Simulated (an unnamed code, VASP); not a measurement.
**HfN: VASP beside the unnamed code**

One calculation is typed for both programs; each brings its own data sets. How far apart do they land? The cell is taken from a series of runs on this material, whose earlier steps may have relaxed, scaled, displaced or heated it; both programs get it as it stands.

Program: the unnamed code. Level of theory: plane waves, with VASP 6.6.1 beside it; LDA. Results are calculated unless marked as measured.

## (1) The starting structure

It takes space group Immm (No. 71, orthorhombic). The conventional cell has a = 3.144 Å, b = 3.191 Å, c = 4.464 Å, α = 90.00°, β = 90.00°, γ = 90.00°. Nearest to N lie 6 Hf at 2.23 to 2.24 Å. Nearest to Hf lie 6 N at 2.23 to 2.24 Å. Farther neighbours and most contacts between anions are not listed.

Coordinates:

```
N Hf
1.0
     0.01653    2.23988    2.23207
     2.23988    0.01653    2.23207
     2.25641    2.25641    0.00000
N Hf
1 1
Direct
  0.50000 0.50000 0.50000
  0.00000 0.00000 0.00000
```

## (2) VASP: zone-centre phonons, LDA

Second derivatives magnify differences that forces hide, and they need a tight electronic threshold.

Lines of VASP's logs that name or quote its potential files are left out.

The input, INCAR:

```
SYSTEM = HfN
PREC = Accurate
ENCUT = 600
EDIFF = 1E-08
NELM = 120
ISMEAR = 1
SIGMA = 0.2
LREAL = .FALSE.
ALGO = Normal
GGA = CA
NBANDS = 13
LASPH = .TRUE.
LORBIT = 11
LWAVE = .FALSE.
LCHARG = .FALSE.
ISIF = 2
IBRION = 8
GGA_COMPAT = .FALSE.
KPAR = 2
```

The input, POSCAR:

```
HfN
1.0
    0.0165334570      2.2398764947      2.2320653228
    2.2398764947      0.0165334570      2.2320653228
    2.2564099517      2.2564099517      0.0000000000
N Hf
1 1
Direct
    0.5000000000      0.5000000000      0.5000000000
    0.0000000000      0.0000000000      0.0000000000
```

The input, KPOINTS:

```
Automatic mesh
0
Gamma
16 16 16
0 0 0
```

Potentials, in the order of the species: N and Hf_pv (LDA family, release 64).

The run is started by

```console
> mpirun -np 2 vasp_std
```

Numbers of over 12 decimals in the logs are rounded to 6 here.

The program printed:

```text
[banner, memory and clock lines left out]
running    2 mpi-ranks, on    1 nodes
 distrk:  each k-point on    1 cores,    2 groups
 distr:  one band on    1 cores,    1 groups

 POSCAR found type information on POSCAR N Hf
 POSCAR found :  2 types and       2 ions
 LDA part: xc-table for (Slater(with rela. corr.)+CA(PZ))
 , standard interpolation
 POSCAR, INCAR and KPOINTS ok, starting setup
 FFT: planning ... GRIDC
 FFT: planning ... GRID_SOFT
 FFT: planning ... GRID
 WAVECAR not read
 entering main loop
       N       E                     dE             d eps       ncg     rms          rms(c)
DAV:   1     0.404910269279E+02    0.40491E+02   -0.86366E+03 16170   0.122E+03
DAV:   2    -0.247139375453E+02   -0.65205E+02   -0.61002E+02 20942   0.252E+02
DAV:   3    -0.268418589904E+02   -0.21279E+01   -0.21114E+01 19785   0.360E+01
DAV:   4    -0.268516726551E+02   -0.98137E-02   -0.98102E-02 17685   0.281E+00
DAV:   5    -0.268517443398E+02   -0.71685E-04   -0.71684E-04 19496   0.203E-01    0.532E+01
DAV:   6    -0.240078530467E+02    0.28439E+01   -0.95192E+00 17616   0.238E+01    0.449E+01
DAV:   7    -0.239032171681E+02    0.10464E+00   -0.48438E-01 18160   0.569E+00    0.275E+01
DAV:   8    -0.238736963724E+02    0.29521E-01   -0.10814E-01 19226   0.288E+00    0.538E+00
DAV:   9    -0.238684283403E+02    0.52680E-02   -0.19254E-02 18486   0.108E+00    0.192E+00
DAV:  10    -0.238681526830E+02    0.27566E-03   -0.15256E-03 19286   0.358E-01    0.298E-01
DAV:  11    -0.238681182188E+02    0.34464E-04   -0.11381E-04 18572   0.104E-01    0.173E-02
DAV:  12    -0.238681184680E+02   -0.24925E-06   -0.70331E-06 19986   0.243E-02    0.306E-03
DAV:  13    -0.238681184415E+02    0.26533E-07   -0.87108E-08 18812   0.290E-03    0.560E-03
DAV:  14    -0.238681184392E+02    0.22844E-08   -0.11470E-08 12310   0.982E-04
   1 F= -.23868118E+02 E0= -.23868095E+02  d E =-.711003E-04
 Linear response reoptimize wavefunctions to high precision
DAV:   1    -0.238681184389E+02    0.30877E-09   -0.10640E-09 13559   0.325E-04
DAV:   2    -0.238681184389E+02   -0.11141E-10   -0.14352E-10  8498   0.105E-04
 Linear response DOF=           4
 Linear response progress:
  Degree of freedom:   1/  4
       N       E                     dE             d eps       ncg     rms          rms(c)
RMM:   1    -0.229402177638E+00   -0.22940E+00    0.16540E-01 62259   0.297E+00
RMM:   2    -0.227570550890E+00    0.18316E-02   -0.37895E-03 44993   0.454E-01    0.632E-01
RMM:   3    -0.228453878080E+00   -0.88333E-03   -0.55923E-04 40372   0.147E-01    0.347E-01
RMM:   4    -0.229921531544E+00   -0.14677E-02   -0.45430E-04 40394   0.132E-01    0.472E-02
RMM:   5    -0.229882886364E+00    0.38645E-04   -0.12863E-05 48619   0.263E-02    0.182E-02
RMM:   6    -0.229851171870E+00    0.31714E-04   -0.67718E-07 49015   0.521E-03    0.121E-02
RMM:   7    -0.229842682030E+00    0.84898E-05   -0.87074E-08 49812   0.192E-03    0.553E-03
RMM:   8    -0.229843678512E+00   -0.99648E-06   -0.41341E-09 53779   0.372E-04    0.939E-04
RMM:   9    -0.229844866898E+00   -0.11884E-05   -0.58316E-09 51757   0.109E-04    0.130E-04
RMM:  10    -0.229844845485E+00    0.21413E-07    0.87259E-09 56263   0.225E-05    0.670E-05
RMM:  11    -0.229844809628E+00    0.35857E-07   -0.46404E-09 52911   0.729E-06    0.263E-05
RMM:  12    -0.229844822301E+00   -0.12672E-07   -0.55849E-09 47341   0.350E-06    0.713E-06
RMM:  13    -0.229844821896E+00    0.40515E-09   -0.26882E-09 31384   0.230E-06    0.205E-06
 first order change of Fermi-energy  -0.44923E-04
 force on displaced ion       1 direction 1 : -12.464   0.063   0.000
 Linear response progress:
  Degree of freedom:   2/  4
       N       E                     dE             d eps       ncg     rms          rms(c)
RMM:   1    -0.229701958068E+00   -0.22970E+00    0.16622E-01 34730   0.298E+00
RMM:   2    -0.227823183434E+00    0.18788E-02   -0.38527E-03 25422   0.456E-01    0.655E-01
RMM:   3    -0.228709915280E+00   -0.88673E-03   -0.56938E-04 22752   0.148E-01    0.359E-01
RMM:   4    -0.230188886036E+00   -0.14790E-02   -0.45799E-04 22652   0.132E-01    0.484E-02
RMM:   5    -0.230153176680E+00    0.35709E-04   -0.12825E-05 27298   0.264E-02    0.186E-02
RMM:   6    -0.230119160334E+00    0.34016E-04   -0.72619E-07 27198   0.546E-03    0.120E-02
RMM:   7    -0.230110751309E+00    0.84090E-05   -0.89506E-08 27665   0.196E-03    0.555E-03
RMM:   8    -0.230110969123E+00   -0.21781E-06   -0.55978E-09 29810   0.366E-04    0.126E-03
RMM:   9    -0.230112286049E+00   -0.13169E-05   -0.37112E-09 28947   0.119E-04    0.680E-05
RMM:  10    -0.230112354708E+00   -0.68658E-07   -0.15930E-09 30581   0.229E-05    0.914E-05
RMM:  11    -0.230112309444E+00    0.45264E-07   -0.30448E-09 29361   0.828E-06    0.151E-05
RMM:  12    -0.230112321036E+00   -0.11592E-07   -0.48645E-09 26423   0.375E-06    0.472E-06
RMM:  13    -0.230112320375E+00    0.66021E-09   -0.15636E-09 17369   0.244E-06    0.158E-06
 first order change of Fermi-energy  -0.17107E-03
 force on displaced ion       1 direction 3 :  -0.000  -0.000 -12.936
 Linear response progress:
  Degree of freedom:   3/  4
       N       E                     dE             d eps       ncg     rms          rms(c)
RMM:   1    -0.206644965588E+00   -0.20664E+00    0.34610E+00 32877   0.113E+01
RMM:   2    -0.203250840503E+00    0.33941E-02   -0.26136E-02 43541   0.118E+00    0.630E-01
RMM:   3    -0.202757096191E+00    0.49374E-03   -0.66440E-04 52929   0.130E-01    0.332E-01
RMM:   4    -0.202294096782E+00    0.46300E-03   -0.69596E-05 58073   0.534E-02    0.148E-01
RMM:   5    -0.202034076169E+00    0.26002E-03   -0.14027E-05 60927   0.237E-02    0.156E-02
RMM:   6    -0.202048566284E+00   -0.14490E-04   -0.47281E-06 57428   0.985E-03    0.111E-02
RMM:   7    -0.202049097342E+00   -0.53106E-06    0.51303E-06 62655   0.212E-03    0.884E-03
RMM:   8    -0.202048789185E+00    0.30816E-06   -0.24037E-06 63727   0.653E-04    0.158E-03
RMM:   9    -0.202048660123E+00    0.12906E-06   -0.23537E-06 65733   0.234E-04    0.368E-04
RMM:  10    -0.202048769452E+00   -0.10933E-06   -0.16658E-06 65669   0.822E-05    0.482E-05
RMM:  11    -0.202048789409E+00   -0.19957E-07   -0.78281E-07 63558   0.362E-05    0.205E-05
RMM:  12    -0.202048791519E+00   -0.21095E-08   -0.42386E-07 61729   0.185E-05    0.167E-05
RMM:  13    -0.202048794046E+00   -0.25274E-08   -0.21688E-07 46969   0.100E-05    0.132E-05
RMM:  14    -0.202048796418E+00   -0.23715E-08   -0.12446E-07 43125   0.646E-06    0.468E-06
RMM:  15    -0.202048797316E+00   -0.89776E-09   -0.66831E-08 40800   0.463E-06    0.230E-07
 first order change of Fermi-energy   0.24964E-04
 force on displaced ion       2 direction 1 : -12.465   0.061   0.000
 Linear response progress:
  Degree of freedom:   4/  4
       N       E                     dE             d eps       ncg     rms          rms(c)
RMM:   1    -0.206412318869E+00   -0.20641E+00    0.34817E+00 18823   0.113E+01
RMM:   2    -0.202974366014E+00    0.34380E-02   -0.26054E-02 24654   0.118E+00    0.649E-01
RMM:   3    -0.202461302237E+00    0.51306E-03   -0.66621E-04 29546   0.132E-01    0.344E-01
RMM:   4    -0.201982610700E+00    0.47869E-03   -0.75309E-05 32437   0.554E-02    0.150E-01
RMM:   5    -0.201724504844E+00    0.25811E-03   -0.13799E-05 34088   0.238E-02    0.162E-02
RMM:   6    -0.201739541849E+00   -0.15037E-04   -0.23747E-06 32042   0.102E-02    0.116E-02
RMM:   7    -0.201739779171E+00   -0.23732E-06    0.86835E-06 34827   0.218E-03    0.911E-03
RMM:   8    -0.201739782893E+00   -0.37223E-08   -0.18640E-06 35674   0.663E-04    0.242E-03
RMM:   9    -0.201739641162E+00    0.14173E-06   -0.28239E-06 36525   0.254E-04    0.409E-04
RMM:  10    -0.201739746798E+00   -0.10564E-06   -0.22323E-06 36433   0.881E-05    0.116E-04
RMM:  11    -0.201739795191E+00   -0.48392E-07   -0.10767E-06 35800   0.379E-05    0.144E-05
RMM:  12    -0.201739800749E+00   -0.55583E-08   -0.58276E-07 34249   0.189E-05    0.191E-05
RMM:  13    -0.201739806525E+00   -0.57755E-08   -0.27794E-07 26162   0.101E-05    0.113E-05
RMM:  14    -0.201739808409E+00   -0.18847E-08   -0.15484E-07 23515   0.630E-06    0.927E-06
RMM:  15    -0.201739810168E+00   -0.17584E-08   -0.79344E-08 22863   0.441E-06    0.305E-07
 first order change of Fermi-energy   0.28139E-03
 force on displaced ion       2 direction 3 :  -0.000  -0.000 -12.934
 Linear response finished
```

OUTCAR, selected parts (step 2):

```text
ion  position               nearest neighbor table
   1  0.500  0.500  0.500-   2 2.23   2 2.23   2 2.24   2 2.24   2 2.24   2 2.24
   2  0.000  0.000  0.000-   1 2.23   1 2.23   1 2.24   1 2.24   1 2.24   1 2.24

  LATTYP: Found a body centered orthorhombic cell.
 ALAT       =     3.1442818777
 B/A-ratio  =     1.0148726100
 C/A-ratio  =     1.4197615924

 Subroutine GETGRP returns: Found  8 space group operations
 (whereof  8 operations were pure point group operations)

The static configuration has the point symmetry D_2h.

 Found    621 irreducible k-points:

   k-points           NKPTS =    621   k-points in BZ     NKDIM =    621   number of bands    NBANDS=     13

   dimension x,y,z NGX =    28 NGY =   28 NGZ =   28
   dimension x,y,z NGXF=    56 NGYF=   56 NGZF=   56

   ENCUT  =  600.0 eV  44.10 Ry    6.64 a.u.   6.32  6.32  6.37*2*pi/ulx,y,z

   NELECT =      15.0000    total number of electrons

 k-points in reciprocal lattice and weights: Automatic mesh
   0.00000000  0.00000000  0.00000000       0.000
   0.06250000  0.00000000  0.00000000       0.001
   0.12500000  0.00000000  0.00000000       0.001
   0.18750000  0.00000000  0.00000000       0.001
   0.25000000  0.00000000  0.00000000       0.001
   0.31250000  0.00000000  0.00000000       0.001
   0.37500000  0.00000000  0.00000000       0.001
   0.43750000  0.00000000  0.00000000       0.001
   0.50000000  0.00000000  0.00000000       0.000
[...]
0.25000000  0.25000000  0.50000000       0.000
  -0.25000000  0.25000000  0.50000000       0.000

 average (electrostatic) potential at core
       1 -61.0681       2 -34.6008

  Total       -0.4480222     -0.4480222     -0.1827765     -0.2691849      0.0000000      0.0000000
  in kB      -32.0515313    -32.0515313    -13.0758422    -19.2575014      0.0000000      0.0000000
  external PRESSURE =     -25.7263016 kB  Pullay stress =       0.0000000 kB

  energy-cutoff  :      600.00
  volume of cell :       22.40
      direct lattice vectors                 reciprocal lattice vectors
     0.016533457  2.239876495  2.232065323    -0.224886575  0.224886575  0.224007781
     2.239876495  0.016533457  2.232065323     0.224886575 -0.224886575  0.224007781
     2.256409952  2.256409952  0.000000000     0.221590939  0.221590939 -0.224007781

 POSITION                                       TOTAL-FORCE (eV/Angst)
 -----------------------------------------------------------------------------------
      2.25641      2.25641      2.23207         0.000000      0.000000      0.000000
      0.00000      0.00000      0.00000        -0.000000     -0.000000      0.000000
 -----------------------------------------------------------------------------------
    total drift:                                0.000000      0.000000      0.000000

 Eigenvectors and eigenvalues of the dynamical matrix
 ----------------------------------------------------

   1 f  =   15.604925 THz    98.048637 2PiTHz  520.524279 cm-1    64.536756 meV
             X         Y         Z           dx          dy          dz
      2.256410  2.256410  2.232065     0.000000    0.000000    0.962949
      0.000000  0.000000  0.000000    -0.000000   -0.000000   -0.269685

   2 f  =   15.356336 THz    96.486707 2PiTHz  512.232243 cm-1    63.508675 meV
             X         Y         Z           dx          dy          dz
      2.256410  2.256410  2.232065    -0.680905    0.680905   -0.000000
      0.000000  0.000000  0.000000     0.190704   -0.190704    0.000000

   3 f  =   15.279497 THz    96.003913 2PiTHz  509.669170 cm-1    63.190895 meV
             X         Y         Z           dx          dy          dz
      2.256410  2.256410  2.232065    -0.680900   -0.680900    0.000000
      0.000000  0.000000  0.000000     0.190723    0.190723   -0.000000

   4 f/i=    0.000001 THz     0.000009 2PiTHz    0.000047 cm-1     0.000006 meV
             X         Y         Z           dx          dy          dz
      2.256410  2.256410  2.232065    -0.190704    0.190704   -0.000000
      0.000000  0.000000  0.000000    -0.680905    0.680905   -0.000000

   5 f/i=    0.000183 THz     0.001147 2PiTHz    0.006088 cm-1     0.000755 meV
             X         Y         Z           dx          dy          dz
      2.256410  2.256410  2.232065     0.000000   -0.000000   -0.269685
      0.000000  0.000000  0.000000     0.000000   -0.000000   -0.962949

   6 f/i=    0.000437 THz     0.002748 2PiTHz    0.014590 cm-1     0.001809 meV
             X         Y         Z           dx          dy          dz
      2.256410  2.256410  2.232065    -0.190723   -0.190723   -0.000000
      0.000000  0.000000  0.000000    -0.680900   -0.680900   -0.000000

 ELASTIC MODULI CONTR FROM IONIC RELAXATION (kBar)
 Direction    XX          YY          ZZ          XY          YZ          ZX
 --------------------------------------------------------------------------------
 XX           0.0000      0.0000      0.0000      0.0000      0.0000      0.0000
 YY           0.0000      0.0000      0.0000      0.0000      0.0000      0.0000
 ZZ           0.0000      0.0000      0.0000      0.0000      0.0000      0.0000
 XY           0.0000      0.0000      0.0000      0.0000      0.0000      0.0000
 YZ           0.0000      0.0000      0.0000      0.0000      0.0000      0.0000
 ZX           0.0000      0.0000      0.0000      0.0000      0.0000      0.0000
 --------------------------------------------------------------------------------
```

(Continued in part 2 of 2.)

[Lines on the potential files, build, host, timing and source positions are cut from VASP's logs without a mark.]

[Logs are printed without paths, hosts, clocks, repeated set-up lines and the standing remarks that a program may print on its own settings, such as how far it seeks lower states.]

[Hosts, paths, dates, database ids (printed as entryN), source tags and the programs' standing remarks are cut or masked in the printed files.]

[VASP runs that did not converge can be left out without a line of their own.]
